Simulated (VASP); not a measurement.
# Si (P6_3/mmc) in VASP: a series of runs, part 2 of 2

VASP 6.6.1. Earlier steps stand in the parts before.

## (3) Single point, PBE

INCAR reads:

```
SYSTEM = Si
  ALGO = Normal
  EDIFF = 1E-7
  ENCUT = 520
  GGA = PE
  ISIF = 2
  ISMEAR = 1
  LASPH = .True.
  LCHARG = .False.
  LREAL = .False.
  LWAVE = .False.
  NBANDS = 16
  NELM = 60
  PREC = Accurate
  SIGMA = 0.0896
```

KPOINTS reads:

```
k-points
0
Gamma
  3 3 2
  0 0 0
```

POSCAR reads:

```
Si
1.0
    3.8313174600      0.0000000000      0.0000000000
   -1.9156587300      3.3180182500      0.0000000000
    0.0000000000      0.0000000000      6.3326220000
Si
4
Direct
    0.3333333301      0.6666666707      0.0630095006
    0.6666666699      0.3333333293      0.5630095006
    0.3333333301      0.6666666707      0.4369904994
    0.6666666699      0.3333333293      0.9369904994
```

Potentials or basis: VASP PAW PBE potentials, release 64 (Si).

On the command line:

```
cat potpaw_PBE.64/Si/POTCAR > POTCAR
mpirun -np 1 vasp_std > vasp.out
```

Run time: 6.5 s. Hardware: 1 thread of AMD EPYC 7R13 (Zen 3), shared host; peak memory 0.14 GiB.

Results (log left out):

| Quantity | Value |
| --- | --- |
| Free energy | -21.0207 eV |
| Pressure | 2.5 GPa |
| Largest force | 0.113 eV/Å |
| Band gap on the k mesh | 0.71 eV, indirect (least direct gap 1.01 eV) |

Forces on the atoms (eV/Å):
```
Si   0.000  0.000 -0.113
Si   0.000  0.000 -0.113
Si   0.000  0.000  0.113
Si   0.000  0.000  0.113
```

Stress tensor (GPa, compression positive):
```
3.50 0.00 0.00
0.00 3.50 0.00
0.00 0.00 0.55
```

Levels at points of the mesh, in eV from the valence-band top:
| k point | band 5 | band 6 | band 7 | band 8 | band 9 | band 10 | band 11 | band 12 |
| --- | --- | --- | --- | --- | --- | --- | --- | --- |
| (0.00, 0.00, 0.00) | -1.52 | -0.36 | 0.00 | 0.00 | 1.01 | 1.98 | 1.98 | 2.33 |
| (0.00, 0.00, 0.50) | -0.93 | -0.93 | -0.93 | -0.93 | 1.79 | 1.79 | 2.95 | 2.95 |

Caveat: the k mesh is coarse (spacing up to 0.63 Å⁻¹), so the values aren't converged; an odd mesh through Γ misses points on the zone boundary, where band edges often lie.

## (4) Single point, PBE

INCAR reads:

```
SYSTEM = Si
PREC = Accurate
ENCUT = 520
EDIFF = 1E-6
ISMEAR = 1
SIGMA = 0.0533
LREAL = .FALSE.
LASPH = .TRUE.
NELM = 60
ALGO = Normal
ISIF = 2
LWAVE = .FALSE.
LCHARG = .FALSE.
GGA = PE
NBANDS = 16
```

KPOINTS reads:

```
Automatic mesh
0
G
  4 4 2
  0 0 0
```

POSCAR is that of step 3.

Potentials or basis: VASP PAW PBE potentials, release 64 (Si).

On the command line:

```
cat potpaw_PBE.64/Si/POTCAR > POTCAR
mpirun -np 1 vasp_std > vasp.out
```

OUTCAR:

```text
SYSTEM = Si
   PREC = Accurate
   ENCUT = 520
   EDIFF = 1E-6
   ISMEAR = 1
   LREAL = .FALSE.
   LASPH = .TRUE.
   NELM = 60
   ISIF = 2
   GGA = PE

 ion  position               nearest neighbor table
   1  0.333  0.667  0.063-   4 2.35   4 2.35   4 2.35   3 2.37
   2  0.667  0.333  0.563-   3 2.35   3 2.35   3 2.35   4 2.37
   3  0.333  0.667  0.437-   2 2.35   2 2.35   2 2.35   1 2.37
   4  0.667  0.333  0.937-   1 2.35   1 2.35   1 2.35   2 2.37

  LATTYP: Found a hexagonal cell.
 ALAT       =     3.8313174600
 C/A-ratio  =     1.6528575526

  Lattice vectors:

 A1 = (   3.8313174600,   0.0000000000,   0.0000000000)
 A2 = (  -1.9156587300,   3.3180182500,   0.0000000000)
 A3 = (   0.0000000000,   0.0000000000,   6.3326220000)

Analysis of symmetry for initial positions (statically):
=====================================================================
 Subroutine PRICEL returns:
 Original cell was already a primitive cell.

 Routine SETGRP: Setting up the symmetry group for a
 hexagonal supercell.

 Subroutine GETGRP returns: Found 24 space group operations
 (whereof 12 operations were pure point group operations)
[... 158 lines left out ...]
 fundamental gap:      0.4072796480
 Fermi energy:         6.0985137485

 k-point     1 :       0.0000    0.0000    0.0000
  band No.  band energies     occupation
      1      -6.1443      2.00000
      2      -3.8579      2.00000
      3      -1.1691      2.00000
      4       4.5331      2.00000
      5       4.5331      2.00000
      6       5.6956      2.00000
[... 129 lines left out ...]
      3      -0.6405      2.00000
      4      -0.6405      2.00000
      5       2.1573      2.00000
      6       2.1573      2.00000
[... 8 lines left out ...]
     15      11.3886      0.00000
     16      11.3886      0.00000

------------------------ aborting loop because EDIFF is reached ----------------------------------------

  FORCE on cell =-STRESS in cart. coord.  units (eV):
  Direction    XX          YY          ZZ          XY          YZ          ZX
  --------------------------------------------------------------------------------------
  -------------------------------------------------------------------------------------
  Total        1.1077965      1.1077965      0.4647401      0.0000000      0.0000000      0.0000000
  in kB       22.0475387     22.0475387      9.2493298      0.0000000      0.0000000      0.0000000
  external PRESSURE =      17.7814691 kB  Pullay stress =       0.0000000 kB

 VOLUME and BASIS-vectors are now :
 -----------------------------------------------------------------------------
  energy-cutoff  :      520.00
  volume of cell :       80.50
      direct lattice vectors                 reciprocal lattice vectors
     3.831317460  0.000000000  0.000000000     0.261006823  0.150692360  0.000000000
    -1.915658730  3.318018250  0.000000000     0.000000000  0.301384720  0.000000000
     0.000000000  0.000000000  6.332622000     0.000000000  0.000000000  0.157912473

 POSITION                                       TOTAL-FORCE (eV/Angst)
 -----------------------------------------------------------------------------------
     -0.00000      2.21201      0.39902         0.000000      0.000000     -0.075743
      1.91566      1.10601      3.56533        -0.000000     -0.000000     -0.075743
     -0.00000      2.21201      2.76730         0.000000      0.000000      0.075743
      1.91566      1.10601      5.93361        -0.000000     -0.000000      0.075743
 -----------------------------------------------------------------------------------
    total drift:                               -0.000000      0.000000     -0.000000

  FREE ENERGIE OF THE ION-ELECTRON SYSTEM (eV)
  ---------------------------------------------------
  free  energy   TOTEN  =       -21.4690647108 eV

  energy  without entropy=      -21.4692578535  energy(sigma->0) =      -21.46912909
```

OSZICAR:

```text
N       E                     dE             d eps       ncg     rms          rms(c)
DAV:   1     0.269274532557E+02    0.26927E+02   -0.58995E+03   256   0.814E+02
DAV:   2    -0.198333073165E+02   -0.46761E+02   -0.41924E+02   360   0.121E+02
DAV:   3    -0.218281052149E+02   -0.19948E+01   -0.19776E+01   328   0.233E+01
DAV:   4    -0.218517726725E+02   -0.23667E-01   -0.23663E-01   312   0.325E+00
DAV:   5    -0.218521998092E+02   -0.42714E-03   -0.42713E-03   336   0.409E-01    0.692E+00
DAV:   6    -0.215874711399E+02    0.26473E+00   -0.10749E-01   296   0.154E+00    0.423E+00
DAV:   7    -0.214655304032E+02    0.12194E+00   -0.23191E-01   296   0.236E+00    0.254E-01
DAV:   8    -0.214683375776E+02   -0.28072E-02   -0.16398E-02   296   0.634E-01    0.106E-01
DAV:   9    -0.214689133328E+02   -0.57576E-03   -0.72376E-04   320   0.152E-01    0.825E-02
DAV:  10    -0.214690611047E+02   -0.14777E-03   -0.16497E-04   304   0.637E-02    0.133E-02
DAV:  11    -0.214690629399E+02   -0.18351E-05   -0.48641E-06   320   0.119E-02    0.735E-03
DAV:  12    -0.214690648777E+02   -0.19379E-05   -0.21399E-06   296   0.774E-03    0.109E-03
DAV:  13    -0.214690647108E+02    0.16690E-06   -0.17302E-07   176   0.214E-03
   1 F= -.21469065E+02 E0= -.21469129E+02  d E =0.193143E-03
```

Wall time 7.3 s (1 thread of AMD EPYC 7R13 (Zen 3), shared host); peak memory 0.14 GiB.

What came out:

| Item | Value |
| --- | --- |
| Free energy | -21.4691 eV |
| Pressure | 1.8 GPa |
| Largest force | 0.076 eV/Å |
| Band gap on the k mesh | 0.41 eV, indirect (least direct gap 1.02 eV) |

Forces on the atoms (eV/Å):
```
Si   0.000  0.000 -0.076
Si   0.000  0.000 -0.076
Si   0.000  0.000  0.076
Si   0.000  0.000  0.076
```

Caveat: the k mesh is coarse (spacing up to 0.50 Å⁻¹), so the values aren't converged.

## (5) Overview

```tsv
k mesh	smearing	gap on the mesh (eV)	pressure (GPa)	largest force (eV/Å)
2 × 2 × 1	methfessel-paxton 0.0388 eV	0.34	4.0	0.58
3 × 3 × 2	methfessel-paxton 0.0896 eV	0.71	2.5	0.11
4 × 4 × 2	methfessel-paxton 0.0533 eV	0.41	1.8	0.08
```

Alike in all rows: task single point; level PBE; potentials or basis VASP PAW PBE potentials, release 64 (Si); no spin polarisation; cell as given; cutoff (eV) 520; the mesh is coarse, so values aren't converged.

Caveats: all runs use coarse meshes; an odd mesh through Γ misses points on the zone boundary, where band edges often lie (some runs).

Total energies depend on the potentials used, so only differences within one code and one set of settings carry meaning.
